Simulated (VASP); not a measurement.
# PIr2 (Fm-3m) in VASP: further runs

The runs below take PIr2 through single point, with PBEsol.

Program: VASP 6.6.1. These are calculated values, not measurements. Logs are shortened: lines on timing, memory, paths and dates and some standing lists are left out, and cuts for length are marked.

### Step 1. The cell of the first run

Symmetry: Fm-3m, No. 225, cubic system. The conventional cell has a = 5.383 Å, b = 5.383 Å, c = 5.383 Å, α = 90.00°, β = 90.00°, γ = 90.00°. P (site symmetry m-3m) has 8 Ir at 2.33 Å within 3.1 Å. Ir (site symmetry -43m) has 4 P at 2.33 Å and 6 Ir at 2.69 Å within 3.1 Å.

### Step 2. Single point, PBEsol

INCAR reads:

```
SYSTEM = PIr2
PREC = Accurate
ENCUT = 500
EDIFF = 1E-6
ISMEAR = 1
SIGMA = 0.05
LREAL = .FALSE.
LASPH = .TRUE.
NELM = 120
ALGO = Normal
ISIF = 2
LWAVE = .FALSE.
LCHARG = .FALSE.
GGA = PS
NBANDS = 18
GGA_COMPAT = .FALSE.
```

KPOINTS reads:

```
regular mesh
0
G
  11 11 11
  0 0 0
```

POSCAR reads:

```
PIr2
1.0
    0.0000000000      2.6916395766      2.6916395766
    2.6916395766      0.0000000000      2.6916395766
    2.6916395766      2.6916395766      0.0000000000
P Ir
1 2
Direct
    0.0000000000      0.0000000000      0.0000000000
    0.2500000000      0.2500000000      0.2500000000
    0.7500000000      0.7500000000      0.7500000000
```

Potentials or basis: VASP PAW PBE potentials, release 64 (P, Ir).

Started as:

```bash
$ cat potpaw_PBE.64/P/POTCAR potpaw_PBE.64/Ir/POTCAR > POTCAR
$ mpirun -np 1 vasp_std > vasp.out
```

OUTCAR:

```text
SYSTEM = PIr2
   PREC = Accurate
   ENCUT = 500
   EDIFF = 1E-6
   ISMEAR = 1
   LREAL = .FALSE.
   LASPH = .TRUE.
   NELM = 120
   ISIF = 2
   GGA = PS

 ion  position               nearest neighbor table
   1  0.000  0.000  0.000-   3 2.33   3 2.33   3 2.33   2 2.33   3 2.33   2 2.33   2 2.33   2 2.33

   2  0.250  0.250  0.250-   1 2.33   1 2.33   1 2.33   1 2.33   3 2.69   3 2.69   3 2.69   3 2.69
                             3 2.69   3 2.69
   3  0.750  0.750  0.750-   1 2.33   1 2.33   1 2.33   1 2.33   2 2.69   2 2.69   2 2.69   2 2.69
                             2 2.69   2 2.69

  LATTYP: Found a face centered cubic cell.
 ALAT       =     5.3832791532

  Lattice vectors:

 A1 = (   0.0000000000,   2.6916395766,   2.6916395766)
 A2 = (   2.6916395766,   0.0000000000,   2.6916395766)
 A3 = (   2.6916395766,   2.6916395766,   0.0000000000)

Analysis of symmetry for initial positions (statically):
=====================================================================
 Subroutine PRICEL returns:
 Original cell was already a primitive cell.

 Routine SETGRP: Setting up the symmetry group for a
 face centered cubic supercell.

 Subroutine GETGRP returns: Found 48 space group operations
 (whereof 48 operations were pure point group operations)
 out of a pool of 48 trial point group operations.

The static configuration has the point symmetry O_h .

Analysis of symmetry for dynamics (positions and initial velocities):
=====================================================================
 Subroutine PRICEL returns:
 Original cell was already a primitive cell.

 Routine SETGRP: Setting up the symmetry group for a
 face centered cubic supercell.

 Subroutine GETGRP returns: Found 48 space group operations
 (whereof 48 operations were pure point group operations)
 out of a pool of 48 trial point group operations.

The dynamic configuration has the point symmetry O_h .

 Subroutine INISYM returns: Found 48 space group operations
 (whereof 48 operations are pure point group operations),
 and found     1 'primitive' translations

----------------------------------------------------------------------------------------

                                     Primitive cell

  volume of cell :      39.0014

  direct lattice vectors                    reciprocal lattice vectors
     0.000000000  2.691639577  2.691639577    -0.185760384  0.185760384  0.185760384
     2.691639577  0.000000000  2.691639577     0.185760384 -0.185760384  0.185760384
     2.691639577  2.691639577  0.000000000     0.185760384  0.185760384 -0.185760384

  length of vectors
     3.806553194  3.806553194  3.806553194     0.321746422  0.321746422  0.321746422

  position of ions in fractional coordinates (direct lattice)
     0.000000000  0.000000000  0.000000000
     0.250000000  0.250000000  0.250000000
     0.750000000  0.750000000  0.750000000

  ion indices of the primitive-cell ions
   primitive index   ion index
                 1           1
                 2           2
                 3           3

----------------------------------------------------------------------------------------

 KPOINTS: regular mesh

Automatic generation of k-mesh.
 Grid dimensions read from file:
 generate k-points for:   11   11   11

 Generating k-lattice:

  Cartesian coordinates                     Fractional coordinates (reciprocal lattice)
    -0.016887308  0.016887308  0.016887308     0.090909091  0.000000000  0.000000000
     0.016887308 -0.016887308  0.016887308     0.000000000  0.090909091  0.000000000
     0.016887308  0.016887308 -0.016887308     0.000000000  0.000000000  0.090909091

  Length of vectors
     0.029249675  0.029249675  0.029249675

  Shift w.r.t. Gamma in fractional coordinates (k-lattice)
     0.000000000  0.000000000  0.000000000

 Subroutine IBZKPT returns following result:
 ===========================================

 Found     56 irreducible k-points:

 Following reciprocal coordinates:
            Coordinates               Weight
  0.000000  0.000000  0.000000      1.000000
  0.090909  0.000000  0.000000      8.000000
  0.181818  0.000000  0.000000      8.000000
  0.272727  0.000000  0.000000      8.000000
  0.363636  0.000000  0.000000      8.000000
  0.454545  0.000000  0.000000      8.000000
[... 16 lines left out ...]
 -0.272727  0.181818  0.000000     24.000000
 -0.181818  0.181818  0.000000     12.000000
 [... further k-points ...]
   k-points           NKPTS =     56   k-points in BZ     NKDIM =     56   number of bands    NBANDS=     18
   number of dos      NEDOS =    301   number of ions     NIONS =      3
   total plane-waves  NPLWV =  21952
   dimension x,y,z NGX =    28 NGY =   28 NGZ =   28
   dimension x,y,z NGXF=    56 NGYF=   56 NGZF=   56
   ions per type =               1   2
   NGX,Y,Z   is equivalent  to a cutoff of  12.23, 12.23, 12.23 a.u.
   NGXF,Y,Z  is equivalent  to a cutoff of  24.46, 24.46, 24.46 a.u.
 SYSTEM =  PIr2
   PREC   = accura    normal or accurate (medium, high low for compatibility)
   ISTART =      0    job   : 0-new  1-cont  2-samecut
   ICHARG =      2    charge: 1-file 2-atom 10-const
   ISPIN  =      1    spin polarized calculation?
   LNONCOLLINEAR =      F non collinear calculations
   LSORBIT =      F    spin-orbit coupling
   LASPH  =      T    aspherical Exc in radial PAW
   ENCUT  =  500.0 eV  36.75 Ry    6.06 a.u.   6.94  6.94  6.94*2*pi/ulx,y,z
   NELM   =    120;   NELMIN=  2; NELMDL= -5     # of ELM steps
   EDIFF  = 0.1E-05   stopping-criterion for ELM
   LREAL  =      F    real-space projection
   EDIFFG = 0.1E-04   stopping-criterion for IOM
   NSW    =      0    number of steps for IOM
   IBRION =     -1    ionic relax: 0-MD 1-quasi-New 2-CG
   NFREE  =      0    steps in history (QN), initial steepest desc. (CG)
   ISIF   =      2    stress and relaxation
   ISYM   =      2    0-nonsym 1-usesym 2-fastsym
   POTIM  = 0.5000    time-step for ionic-motion
   TEBEG  =    0.0;   TEEND  =   0.0 temperature during run
   PSTRESS=    0.0 pullay stress
   NELECT =      23.0000    total number of electrons
   NUPDOWN=      -1.0000    fix difference up-down
   EMIN   =  10.00;   EMAX   =-10.00  energy-range for DOS
   EFERMI =   0.00;   METHOD = LEGACY
   ISMEAR =     1;   SIGMA  =   0.05  broadening in eV -4-tet -1-fermi 0-gaus
   EFERMI_NEDOS =   21; number of points for ismear=-14 and -15
   IALGO  =     38    algorithm
   IMIX   =      4    mixing-type and parameters
     AMIX     =   0.40;   BMIX     =  1.00
     AMIX_MAG =   1.60;   BMIX_MAG =  1.00
  volume/ion in A,a.u.               =      13.00        87.73
  Fermi-wavevector in a.u.,A,eV,Ry     =   1.372852  2.594315 25.643226  1.884724
  Thomas-Fermi vector in A             =   2.498422
   LORBIT       =      0    0 simple, 1 ext, 2 COOP (PROOUT), +10 PAW based schemes
   GGA     = PS    functional components
   LHFCALC =     F    Hartree Fock is set to
   AEXX    =    0.0000 exact exchange contribution
   IVDW    =     0    specifies the selected vdW correction
   LEPSILON=     F    determine dielectric tensor
   LRPA    =     F    only Hartree local field effects (RPA)
 non-spin polarized calculation
 Methfessel and Paxton  Order N= 1 SIGMA  =   0.05
  energy-cutoff  :      500.00
  volume of cell :       39.00
 maximum number of plane-waves:      1006
   NGX = 13   NGY = 13   NGZ = 13

 number of electron      23.0000000 magnetization

 Free energy of the ion-electron system (eV)
  ---------------------------------------------------
  ext. energy  EPLUGINS =         0.00000000
  ---------------------------------------------------
  free energy    TOTEN  =       -26.38456558 eV

  energy without entropy =      -26.38467637  energy(sigma->0) =      -26.38460251

 E-fermi :  11.2784     XC(G=0): -13.5427

 val. band max:       11.2660025769   @ k =   0.3636   0.2727   0.0909
 cond. band min:      11.3367262003   @ k =   0.2727   0.0909   0.0000
 fundamental gap:      0.0707236233
 Fermi energy:        11.2784274555

 k-point     1 :       0.0000    0.0000    0.0000
  band No.  band energies     occupation
      1      -4.1302      2.00000
      2       2.7523      2.00000
      3       2.7523      2.00000
      4       2.7523      2.00000
      5       4.4456      2.00000
      6       4.4456      2.00000
[... 10 lines left out ...]
     17      16.3933      0.00000
     18      16.3933      0.00000

 k-point     2 :       0.0909    0.0000    0.0000
  band No.  band energies     occupation
      1      -4.0114      2.00000
      2       2.7156      2.00000
      3       2.8332      2.00000
      4       2.8332      2.00000
      5       4.5502      2.00000
      6       4.5502      2.00000
[... 10 lines left out ...]
     17      17.0640      0.00000
     18      17.0640      0.00000

 k-point     3 :       0.1818    0.0000    0.0000
  band No.  band energies     occupation
      1      -3.6761      2.00000
      2       2.6437      2.00000
      3       3.0658      2.00000
      4       3.0658      2.00000
      5       4.8617      2.00000
      6       4.8617      2.00000
[... 10 lines left out ...]
     17      18.1566      0.00000
     18      18.1566      0.00000

 k-point     4 :       0.2727    0.0000    0.0000
  band No.  band energies     occupation
      1      -3.1941      2.00000
      2       2.6115      2.00000
      3       3.4157      2.00000
      4       3.4157      2.00000
      5       5.3695      2.00000
      6       5.3695      2.00000
[... 10 lines left out ...]
     17      19.0777      0.00000
     18      19.0777      0.00000

 k-point     5 :       0.3636    0.0000    0.0000
  band No.  band energies     occupation
      1      -2.6965      2.00000
      2       2.6612      2.00000
      3       3.8085      2.00000
      4       3.8085      2.00000
      5       6.0423      2.00000
      6       6.0423      2.00000
[... 10 lines left out ...]
     17      19.5754      0.00000
     18      19.5754      0.00000

 k-point     6 :       0.4545    0.0000    0.0000
  band No.  band energies     occupation
      1      -2.3693      2.00000
      2       2.7455      2.00000
      3       4.0969      2.00000
      4       4.0969      2.00000
      5       6.7479      2.00000
      6       6.7479      2.00000
[... 10 lines left out ...]
     17      19.7356      0.00000
     18      19.7356      0.00000

 k-point     7 :       0.0909    0.0909    0.0000
  band No.  band energies     occupation
      1      -3.9727      2.00000
      2       2.5805      2.00000
      3       2.9258      2.00000
      4       2.9258      2.00000
      5       4.5152      2.00000
      6       4.6449      2.00000
[... 10 lines left out ...]
     17      17.1273      0.00000
     18      17.1273      0.00000

 k-point     8 :       0.1818    0.0909    0.0000
  band No.  band energies     occupation
      1      -3.7120      2.00000
      2       2.4560      2.00000
      3       3.1307      2.00000
      4       3.1673      2.00000
      5       4.6894      2.00000
      6       4.9287      2.00000
[... 10 lines left out ...]
     17      17.8519      0.00000
     18      18.0915      0.00000
[... 229 lines left out ...]
     17      19.6677      0.00000
     18      19.8328      0.00000

 k-point    20 :       0.4545    0.1818    0.0000
  band No.  band energies     occupation
      1      -2.3544      2.00000
      2       2.3830      2.00000
      3       4.0162      2.00000
      4       4.4335      2.00000
      5       6.0089      2.00000
      6       6.1272      2.00000
[... 10 lines left out ...]
     17      19.7594      0.00000
     18      20.1882      0.00000

 k-point    21 :      -0.4545    0.1818    0.0000
  band No.  band energies     occupation
      1      -2.1643      2.00000
      2       2.7886      2.00000
      3       3.7512      2.00000
      4       4.4490      2.00000
      5       6.1145      2.00000
      6       6.6534      2.00000
[... 10 lines left out ...]
     17      20.5373      0.00000
     18      20.5651      0.00000

 k-point    22 :      -0.3636    0.1818    0.0000
  band No.  band energies     occupation
      1      -2.2659      2.00000
      2       2.8614      2.00000
      3       3.7565      2.00000
      4       4.1636      2.00000
      5       5.9529      2.00000
      6       7.0851      2.00000
[... 10 lines left out ...]
     17      20.2787      0.00000
     18      21.0664      0.00000

 k-point    23 :      -0.2727    0.1818    0.0000
  band No.  band energies     occupation
      1      -2.6090      2.00000
      2       2.6218      2.00000
      3       3.7512      2.00000
      4       3.9407      2.00000
      5       5.5794      2.00000
      6       6.4091      2.00000
[... 10 lines left out ...]
     17      19.5392      0.00000
     18      21.5649      0.00000

 k-point    24 :      -0.1818    0.1818    0.0000
  band No.  band energies     occupation
      1      -3.0487      2.00000
      2       2.4993      2.00000
      3       3.3809      2.00000
      4       3.7982      2.00000
      5       5.1975      2.00000
      6       5.7380      2.00000
[... 10 lines left out ...]
     17      18.8672      0.00000
     18      20.9768      0.00000

 [... further k-points ...]

------------------------ aborting loop because EDIFF is reached ----------------------------------------

  FORCE on cell =-STRESS in cart. coord.  units (eV):
  Direction    XX          YY          ZZ          XY          YZ          ZX
  --------------------------------------------------------------------------------------
  -------------------------------------------------------------------------------------
  Total        7.9527771      7.9527771      7.9527771      0.0000000     -0.0000000     -0.0000000
  in kB      326.6996570    326.6996570    326.6996570      0.0000000     -0.0000000     -0.0000000
  external PRESSURE =     326.6996570 kB  Pullay stress =       0.0000000 kB

 VOLUME and BASIS-vectors are now :
 -----------------------------------------------------------------------------
  energy-cutoff  :      500.00
  volume of cell :       39.00
      direct lattice vectors                 reciprocal lattice vectors
     0.000000000  2.691639577  2.691639577    -0.185760384  0.185760384  0.185760384
     2.691639577  0.000000000  2.691639577     0.185760384 -0.185760384  0.185760384
     2.691639577  2.691639577  0.000000000     0.185760384  0.185760384 -0.185760384

 POSITION                                       TOTAL-FORCE (eV/Angst)
 -----------------------------------------------------------------------------------
      0.00000      0.00000      0.00000         0.000000     -0.000000      0.000000
      1.34582      1.34582      1.34582         0.000000      0.000000      0.000000
      4.03746      4.03746      4.03746        -0.000000      0.000000     -0.000000
 -----------------------------------------------------------------------------------
    total drift:                                0.000000      0.000000     -0.000000

  FREE ENERGIE OF THE ION-ELECTRON SYSTEM (eV)
  ---------------------------------------------------
  free  energy   TOTEN  =       -26.3845655761 eV

  energy  without entropy=      -26.3846763703  energy(sigma->0) =      -26.38460251
```

Wall time 23 s (1 thread of Intel Xeon 8481C, shared host); peak memory 0.18 GiB.

What came out:

| Quantity | Value |
| --- | --- |
| Free energy | -26.3846 eV |
| Pressure | 32.7 GPa |
| Band gap on the k mesh | zero (an odd number of electrons rules out a gap without spin polarisation) |

Caveat: the cell stands under pressure; the PAW data sets were made with another functional, which shifts forces and pressure a little; spin-orbit coupling is left out, which moves the levels of the heavy elements.

### Step 3. Single point, PBEsol

This run uses another cell than the first one, of 14.70 Å³/atom.

INCAR reads:

```
ALGO = Normal ; EDIFF = 1E-6
ENCUT = 500 ; GGA = PS
GGA_COMPAT = False ; ISIF = 2
ISMEAR = 1 ; LASPH = True
LCHARG = False ; LREAL = False
LWAVE = False ; NBANDS = 18
NELM = 120 ; PREC = Accurate
SIGMA = 0.05
```

KPOINTS reads:

```
k-points
0
Gamma
  11 11 11
```

POSCAR reads:

```
PIr2
1.0
    0.0000000000      2.8039186501      2.8039186501
    2.8039186501      0.0000000000      2.8039186501
    2.8039186501      2.8039186501      0.0000000000
P Ir
1 2
Direct
    0.0000000000      0.0000000000      0.0000000000
    0.2500000000      0.2500000000      0.2500000000
    0.7500000000      0.7500000000      0.7500000000
```

Potentials or basis: VASP PAW PBE potentials, release 64 (P, Ir).

Started as:

```bash
$ cat potpaw_PBE.64/P/POTCAR potpaw_PBE.64/Ir/POTCAR > POTCAR
$ mpirun -np 1 vasp_std > vasp.out
```

It took 32 s on 1 thread of Intel Xeon 8481C, shared host; peak memory 0.2 GiB.

The run converged. Its results:

- Free energy: -26.6639 eV
- Pressure: -10.2 GPa
- Band gap on the k mesh: zero (an odd number of electrons rules out a gap without spin polarisation)

Levels at points of the mesh, in eV from the Fermi level:
```tsv
k point	band 9	band 10	band 11	band 12	band 13	band 14	band 15	band 16
(0.00, 0.00, 0.00)	-0.59	0.25	1.43	1.43	4.18	4.18	4.18	4.81
```

Caveat: the cell stands under tension; the PAW data sets were made with another functional, which shifts forces and pressure a little; spin-orbit coupling is left out, which moves the levels of the heavy elements.

The gap in the log of VASP goes by the Fermi energy; the results here count the filled bands.